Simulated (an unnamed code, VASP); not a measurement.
# Hf33O64 (start site: Hf_i (6-fold void)): VASP beside the unnamed code

Wanted: the spread between two codes on one cell, functional and k mesh. The cell is taken from a series of runs on this material, whose earlier steps may have relaxed, scaled, displaced or heated it; both programs get it as it stands.

Calculated with the unnamed code; plane waves, with VASP 6.6.1 beside it; r2SCAN.

## 1. The structure

The cell holds 97 atoms: 33 Hf and 64 O. Its edges and angles: a = 10.229 Å, b = 10.363 Å, c = 10.593 Å, α = 90.0°, β = 99.5°, γ = 90.0°. It derives from HfO2 (HfO2 (P2_1/c)). Nearest the centre at fractional (0.435, 0.235, 0.483): Hf33 at 0.19 Å, O47 at 2.07 Å, O44 at 2.11 Å, O78 at 2.15 Å, O40 at 2.22 Å, O73 at 2.33 Å, Hf7 at 2.40 Å, O34 at 2.46 Å.

## 2. VASP: single point, r2SCAN

A single point takes one fixed geometry, so differences don't come from the geometry; what else differs is listed under the comparison.

Lines of VASP's logs that name or quote its potential files are left out.

The input, INCAR:

```
SYSTEM = Hf33O64
PREC = Accurate
ENCUT = 580
EDIFF = 1E-06
NELM = 120
ISMEAR = 0
SIGMA = 0.01
LREAL = Auto
ALGO = Normal
METAGGA = R2SCAN
LASPH = .TRUE.
NBANDS = 424
LORBIT = 11
LWAVE = .FALSE.
LCHARG = .FALSE.
ISIF = 2
ISYM = 0
GGA_COMPAT = .FALSE.
EFERMI = MIDGAP
LMIXTAU = .TRUE.
```

The input, POSCAR:

```
Hf33O64
1.0
   10.2294504898      0.0000000000      0.0087819208
    0.0000000000     10.3626286749      0.0000000000
   -1.7504376039      0.0000000000     10.4476751421
Hf O
33 64
Direct
    0.1375400000      0.2282000000      0.3585700000
    0.3600200000      0.4912100000      0.3957200000
    0.3635600000      0.2736800000      0.1469200000
[... 3 atom lines left out ...]
    0.3452900000      0.2711700000      0.6765100000
    0.1343000000      0.0193300000      0.6069800000
[... 1 atom line left out ...]
    0.3613800000      0.9653000000      0.3987600000
[... 5 atom lines left out ...]
    0.1377100000      0.5219100000      0.6068900000
    0.6532600000      0.2292700000      0.3497900000
[... 3 atom lines left out ...]
    0.6361600000      0.2304600000      0.8518900000
[... 1 atom line left out ...]
    0.8588200000      0.2706900000      0.6416700000
    0.6365800000      0.0258500000      0.5956400000
[... 7 atom lines left out ...]
    0.6386600000      0.5200800000      0.6020300000
    0.4374200000      0.2293200000      0.4665100000
    0.2353800000      0.3629100000      0.4974900000
    0.3018200000      0.1381500000      0.2878100000
[... 1 atom line left out ...]
    0.2261600000      0.3837400000      0.2430600000
    0.0456900000      0.1675200000      0.1736300000
    0.4645800000      0.4203400000      0.0787600000
    0.4781300000      0.3529400000      0.3207200000
    0.0379900000      0.0795600000      0.4227400000
[... 1 atom line left out ...]
    0.2667700000      0.1207200000      0.7740900000
    0.2778500000      0.1170500000      0.5221100000
    0.2104500000      0.3886100000      0.7532000000
    0.0337300000      0.1677600000      0.6745300000
    0.4690700000      0.4102500000      0.5753100000
    0.4644500000      0.3386000000      0.8365900000
[... 1 atom line left out ...]
    0.2206500000      0.8626400000      0.4924100000
    0.2721700000      0.6268800000      0.2591100000
[... 1 atom line left out ...]
    0.2230500000      0.8855200000      0.2395900000
[... 2 atom lines left out ...]
    0.4615200000      0.8225200000      0.3270500000
[... 3 atom lines left out ...]
    0.2779900000      0.6258900000      0.5132800000
[... 2 atom lines left out ...]
    0.4670000000      0.9116500000      0.5763000000
[... 2 atom lines left out ...]
    0.7340900000      0.3770200000      0.4856900000
    0.7868500000      0.1158700000      0.2520600000
[... 1 atom line left out ...]
    0.7317300000      0.3796600000      0.2342300000
    0.5394600000      0.1718800000      0.1696600000
[... 1 atom line left out ...]
    0.9675800000      0.3327800000      0.3259800000
    0.5433700000      0.0619800000      0.4048700000
[... 1 atom line left out ...]
    0.7693800000      0.1233900000      0.7545900000
    0.7890800000      0.1255800000      0.5052300000
    0.7196700000      0.3781500000      0.7365200000
    0.5163000000      0.1633700000      0.6704300000
[... 2 atom lines left out ...]
    0.5325700000      0.0850200000      0.9219300000
    0.7245400000      0.8698200000      0.4882700000
[... 6 atom lines left out ...]
    0.5356600000      0.5871700000      0.4244800000
[... 7 atom lines left out ...]
    0.5335700000      0.5858500000      0.9232400000
```

The input, KPOINTS:

```
Points of the shifted mesh
8
Reciprocal
 0.2500000000  0.2500000000  0.2500000000 1
 0.2500000000  0.2500000000  0.7500000000 1
 0.2500000000  0.7500000000  0.2500000000 1
 0.2500000000  0.7500000000  0.7500000000 1
 0.7500000000  0.2500000000  0.2500000000 1
 0.7500000000  0.2500000000  0.7500000000 1
 0.7500000000  0.7500000000  0.2500000000 1
 0.7500000000  0.7500000000  0.7500000000 1
```

Potentials, in the order of the species: Hf_pv and O (PBE family, release 64).

Started as:

```console
export OMP_NUM_THREADS=3
mpirun -np 1 vasp_std
```

Numbers of over 12 decimals in the logs are rounded to 6 here.

What it wrote:

```text
[banner, memory and clock lines left out]
running    1 mpi-ranks, on    1 nodes
[...]
Offloading initialized ...    1 GPUs detected
[...]
|                                                                             |
|               ----> ADVICE to this user running VASP <----                  |
|                                                                             |
|     You enforced a specific xc type in the INCAR file but a different       |
|     [... a line on the potential file left out ...]
|     I HOPE YOU KNOW WHAT YOU ARE DOING!                                     |
|                                                                             |

 LDA part: xc-table for (None), standard interpolation
 POSCAR, INCAR and KPOINTS ok, starting setup
[...]
entering main loop
       N       E                     dE             d eps       ncg     rms          rms(c)
DAV:   1     0.414180794506E+04    0.41418E+04   -0.44308E+05  6784   0.189E+03
DAV:   2    -0.215391598684E+04   -0.62957E+04   -0.60814E+04  8080   0.488E+02
DAV:   3    -0.260815676824E+04   -0.45424E+03   -0.45123E+03  7840   0.114E+02
DAV:   4    -0.261824761402E+04   -0.10091E+02   -0.10048E+02  7864   0.177E+01
[...]
DAV:  16    -0.224141594778E+04   -0.14164E-04   -0.25915E-05  7632   0.950E-03    0.485E-02
DAV:  17    -0.224141594443E+04    0.33587E-05   -0.42418E-06  6256   0.386E-03    0.182E-02
DAV:  18    -0.224141594382E+04    0.61026E-06   -0.81570E-07  4256   0.201E-03
   1 F= -.22414159E+04 E0= -.22414159E+04  d E =0.000000E+00
```

OUTCAR, selected parts (step 2):

```text
  FREE ENERGIE OF THE ION-ELECTRON SYSTEM (eV)
  ---------------------------------------------------
  free  energy   TOTEN  =     -2241.4159438158 eV

  energy  without entropy=    -2241.4159438158  energy(sigma->0) =    -2241.41594382
```

Harder data sets than Hf_pv exist (the GW ones), and pressures, volumes and forces can shift noticeably with them.

## 3. The unnamed code: single point, r2SCAN

The unnamed code runs on its PAW soft_1 files.

The same cell, functional and mesh now go to the unnamed code.

The input, input.yaml:

```yaml
crystal:
  checkpoint: "../q0.relax.run"
  host: checkpoint
basis:
  ecutwfc: 500
  xc_grid: 2
hamiltonian:
  xc: r2scan
  pseudopotentials: { kind: paw, paw: { folder: soft_1 } }
kpoints:
  mp_grid: { grid: [2, 2, 2], shift: [0.5, 0.5, 0.5] }
scf:
  occupations: { method: fixed }
  max_iter: 60
output:
  forces: true
  charged_corrections:
    epsilon: [[5.04, 0.0, 0.14], [0.0, 5.06, 0.0], [0.14, 0.0, 4.74]]
    static_epsilon: [[21.35, 0.0, 1.58], [0.0, 19.46, 0.0], [1.58, 0.0, 15.71]]
    defect_position: [0.434643, 0.234509, 0.483378]
  eigenvalues: true
  eigenstates: { localisation: true }
checkpoint:
  read: "../q0.relax.run"
  write: "../q0.semi.run"
  compress: false
  write_wavefunctions: false
  write_every: 100000
```

Started as:

```console
dft run input.yaml --threads 32 --pin off --max-ram 131891MiB --backend cuda --events-out ev --progress --plain --runs-dir out
```

What it wrote:

```text
crystal.checkpoint: the structure is that of <dir>, a `relax` run, at its step 18: its result, under r2scan at a charge of 0 e; 97 atoms read, 0 with a starting moment; crystal.structure_sha256 for this input is
Engine: dft, aarch64-unknown-linux-gnu
Pseudopotentials: kind: paw
Pseudopotential: Hf, paw, valence charge 26, recommended cutoff 500 eV (meta_gga), soft_1/Hf.paw
Pseudopotential: O, paw, valence charge 6, recommended cutoff 500 eV (meta_gga), soft_1/O.paw
Functional definition: r2SCAN
  parameter k0 = 0.174
  parameter k1 = 0.065
  parameter a1 = 4.9479
  exchange = r2scan_x(k0 = k0, k1 = k1, a1 = a1)
  correlation = r2scan_c
device memory: the entry about to start is reckoned to put 23.5 GiB on a device that reports 182.5 GiB free
GPU FFT provider: cuFFT
GPU libraries: cuBLAS 13.8.1, cuFFT 12.4.0, cuSOLVER 12.3.2
GPU matrix products: emulated (plane waves: as basis.precision tells), large ones in fixed point in workspaces of 1.00 GiB
Crystal: 97 atoms, lattice volume = 1107.655 Å³
Basis set: ecut = 500 eV, 28081 PW (Γ), exchange–correlation on 150×160×160 points (8 copies of the dense FFT grid, shifted against one another)
Bands: 746, of which v1, the nominal top of the filled ones, is band 621 counted from 1 (620 counted from 0)
Symmetry: 1 space group operations
Space group: P1 (ITA 1), of the structure as read, at distance tolerance 1.0e-4 Å
k-points: 4 of 8 (time reversal used)
Non-local potential: Hf, projectors of the file, l = 0: 3, l = 1: 2, l = 2: 2, l = 3: 3
Non-local potential: O, projectors of the file, l = 0: 2, l = 1: 2, l = 2: 1
PAW form: soft (Blöchl's): semilocal exchange-correlation on the pseudo side does not see the compensation charge
PAW frozen core: Hf, regenerated for the run's functional (the file was generated under x = pbe(κ = 0.804, μ = 0.219515), c = pbe(β = 0.066725))
PAW frozen core: O, regenerated for the run's functional (the file was generated under x = pbe(κ = 0.804, μ = 0.219515), c = pbe(β = 0.066725))
PAW one-centre angular grid: Hf, 974 points (default); XC on 224 Gauss nodes
PAW one-centre angular grid: O, 302 points (default); XC on 160 Gauss nodes
Initial density: read from a saved state, or passed on in memory by an earlier SCF of this step, an earlier step, the calling program or the single point that the run made first
Initial wavefunctions: pseudopotential atomic-orbital guess — the wavefunctions supplied were not used: wavefunction packing (Γ-real/complex/spinor) differs
GPU buffer pool allocated for 480000 grid points (all kernels)
GPU transforms: local potential: pruned to the plane-wave sphere, on 75×75×80; band sums: pruned to the plane-wave sphere, on 75×80×80
Functional: x = r2scan, c = r2scan; τ floored in thin density (d = 2e-4 eV/Å³)
iter 1 solved again at ethr=4.86e-7 eV; its pass at ethr=3.10e-3 eV (dr2=6.03e-3 eV) is discarded
SCF iter   1: F=—  HF=-555797.152011 eV  |Δ(HF+E_count)|=         —  Δρ=5.40e-4  dr2=6.00e-3  dr2_τ=2.12e-4  Hψ=16164
preconditioner: auto → Resta (q_TF=auto, 2.781 Å⁻¹)  ε∞=5.1  [insulator: Δε(μ)=1.014 eV  Ē_g=18.987 eV  n_scr=414 (ndim 8)  ℏωp=38.3 eV  f_vac=0.078  ε∞_Penn≈5.1]
SCF iter   2: F=—  HF=-555797.157998 eV  |Δ(HF+E_count)|=   5.99e-3  Δρ=2.35e-4  dr2=6.30e-4  dr2_τ=8.49e-5  Hψ=4495
SCF iter   3: F=—  HF=-555797.151036 eV  |Δ(HF+E_count)|=   6.96e-3  Δρ=1.06e-4  dr2=1.16e-4  dr2_τ=7.92e-6  Hψ=4877
SCF iter   4: F=—  HF=-555797.158287 eV  |Δ(HF+E_count)|=   7.25e-3  Δρ=4.79e-5  dr2=2.45e-5  dr2_τ=1.60e-6  Hψ=4995
SCF iter   5: F=—  HF=-555797.158285 eV  |Δ(HF+E_count)|=   2.50e-6  Δρ=1.80e-5  dr2=3.29e-6  dr2_τ=3.99e-7  Hψ=4907
SCF iter   6: F=—  HF=-555797.158285 eV  |Δ(HF+E_count)|=   4.43e-7  Δρ=6.72e-6  dr2=4.68e-7  dr2_τ=5.45e-8  Hψ=4923
SCF iter   7: F=—  HF=-555797.158285 eV  |Δ(HF+E_count)|=   9.34e-8  Δρ=2.45e-6  dr2=7.03e-8  dr2_τ=6.30e-9  Hψ=16001
SCF iter   8: F=-555797.158285 eV  HF=-555797.158285 eV  |Δ(HF+E_count)|=   4.46e-8  Δρ=1.37e-6  dr2=2.08e-8  dr2_τ=1.48e-9  Hψ=10494
SCF 1 converged in 8 iterations: F = -555797.158285 eV  dr2 = 2.08e-8
  greatest PAW one-centre occupation: 0.999 electrons in one spin orbital (limit 2), on the Hf atom at site 26 (counted from 0), in its partial waves of l = 3
SCF converged after 8 iterations
Free energy (F): -555797.158285 eV
Harris-Foulkes:  -555797.158285 eV  (|F-HF|=1.01e-8)
Internal energy: -555797.158285 eV  (E = F + TS)
E sigma→0 (E₀):  -555797.158285 eV
Fermi energy:    16.737732 eV
--- Per-component energies (eV) ---
  E_band       = -1775.666845
  E_kinetic    = 24320.187922
  E_local      = -242462.699806  (includes V_loc(G=0)·N_el)
  E_nonlocal   = 5329.242426
  E_hartree    = 115577.147930
  E_xc         = -12895.417098
  E_vxc        = -15843.599269  (∫ρ·V_xc dr)
  E_paw        = -265431.810831  (= ΣΔE_a)
  E_vpaw       = -5147.685664  (= ΣTr[D̂ρ^β])
  E_aug_tail   = 0.020198  (compensation charges beyond the density's cutoff)
  E_vtau       = 874.580443  (kinetic-family band-sum trace: ∫τ·v_τ [+ j·A + Jᵃ·Aᵃ] dr)
  E_ewald      = -180242.396080
  E_core_change = 8.567054  (= ΣΔE_core)
  E_smearing   = -0.000000  (= −TS)
  E_closure    = -0.000000  (closes the sum)
  Σ components = -555797.158285   (vs F -555797.158285, Δ=0.00e0)
--- Forces (eV/Å), atoms counted from 1 ---
  atom   1  Hf     0.04911984     0.00179362     0.03001516
  atom   2  Hf    -0.00313803    -0.03256452     0.00671601
  atom   3  Hf     0.00850125    -0.00610809     0.02755335
  atom   4  Hf     0.00870566    -0.00950706     0.01448013
  atom   5  O     -0.03530330     0.03350375     0.01324799
  atom   6  O     -0.01961653    -0.01289613    -0.03282125
  [... 91 more lines of this table ...]
  max |Σ_I F_I| component: 1.22e-3 eV/Å
--- Band table (eV) ---
  k-point 0: bands = ["-49.0777", "-49.0558", "-49.0520", "-48.9874", "-48.9760", "-48.9734", "-48.9675", "-48.9663", "-48.9571", "-48.9557", "-48.9485", "-48.9412", "-48.9377", "-48.9347", "-48.9327"
  k-point 1: bands = ["-49.0777", "-49.0558", "-49.0520", "-48.9874", "-48.9760", "-48.9734", "-48.9675", "-48.9663", "-48.9571", "-48.9557", "-48.9485", "-48.9412", "-48.9377", "-48.9347", "-48.9327"
  k-point 2: bands = ["-49.0777", "-49.0558", "-49.0520", "-48.9874", "-48.9760", "-48.9734", "-48.9675", "-48.9663", "-48.9571", "-48.9557", "-48.9485", "-48.9412", "-48.9377", "-48.9347", "-48.9327"
  k-point 3: bands = ["-49.0777", "-49.0558", "-49.0520", "-48.9874", "-48.9760", "-48.9734", "-48.9675", "-48.9663", "-48.9571", "-48.9557", "-48.9485", "-48.9412", "-48.9377", "-48.9347", "-48.9327"
```

It took 6.4 s on 1 × NVIDIA GB200 with 32 threads of Arm Neoverse V2, shared host; peak memory 2.6 GiB.

Reading the cycles: dr2 is the Hartree energy of the density residual (eV), the measure of convergence; HF is the Harris–Foulkes estimate of the energy, which meets the free energy F at convergence.

## 4. Differences

Known differences besides the potentials themselves: VASP keeps PBE cores, the unnamed code makes them for the functional; fixed occupations in the unnamed code, narrow Gaussian smearing in VASP; the data sets hold 1242 valence electrons in the unnamed code (on its PAW soft_1 files) and 714 in VASP; the cutoff is 500 eV in the unnamed code and 580 eV in VASP (PREC = Accurate, projectors in real space). Total energies have different zeros and are not compared.

Both answers:

| quantity | unnamed code | VASP | difference |
| --- | --- | --- | --- |
| gap on the k mesh (eV) | 0.991 | 0.979 | +0.012 |

Forces on 7 of the 97 atoms, those with the largest forces and the largest differences (eV/Å; atoms numbered as in POSCAR):

| atom | unnamed code x, y, z | VASP x, y, z |
| --- | --- | --- |
| Hf4 | 0.009, -0.010, 0.014 | -0.076, -0.011, -0.117 |
| Hf10 | 0.040, 0.065, 0.033 | 0.126, 0.004, 0.088 |
| Hf11 | 0.018, 0.017, 0.005 | 0.105, 0.024, 0.090 |
| Hf17 | -0.096, -0.057, 0.029 | -0.113, -0.060, -0.040 |
| Hf24 | -0.045, 0.024, -0.069 | -0.096, -0.005, -0.126 |
| O40 | 0.003, 0.026, -0.039 | -0.097, -0.077, 0.014 |
| O73 | -0.010, -0.047, -0.010 | -0.089, 0.031, 0.112 |

The forces differ by 44 meV/Å r.m.s., which is 96.7 % of the r.m.s. force of 0.046 eV/Å (both taken over all components). A gap on the mesh is an upper bound, since the band edges may lie between its points; neither run holds spin-orbit coupling, which can move the band edges of a compound of Hf.

## 5. Outcome

| Property | Result |
| --- | --- |
| r.m.s. force difference (single point, r2SCAN) | 44 meV/Å |

The r.m.s. force difference is 44 meV/Å (single point, r2SCAN), beyond the 12 meV/Å picked in this series as the mark of a large difference. The data sets hold unlike numbers of valence electrons (1242 in the unnamed code and 714 in VASP), so part of the differences may come from the potentials. What causes the difference of the single point, r2SCAN pair stays open here. Such differences can come from data sets, numerical settings and the points named under the comparisons, not from the functional's error against experiment.

[Lines on the potential files, build, host, timing and source positions are cut from VASP's logs without a mark.]

[Logs are printed without paths, hosts, clocks, repeated set-up lines and the standing remarks that a program may print on its own settings, such as how far it seeks lower states.]

[Hosts, paths, dates, database ids (printed as entryN), source tags and the programs' standing remarks are cut or masked in the printed files.]

[VASP runs that did not converge can be left out without a line of their own.]
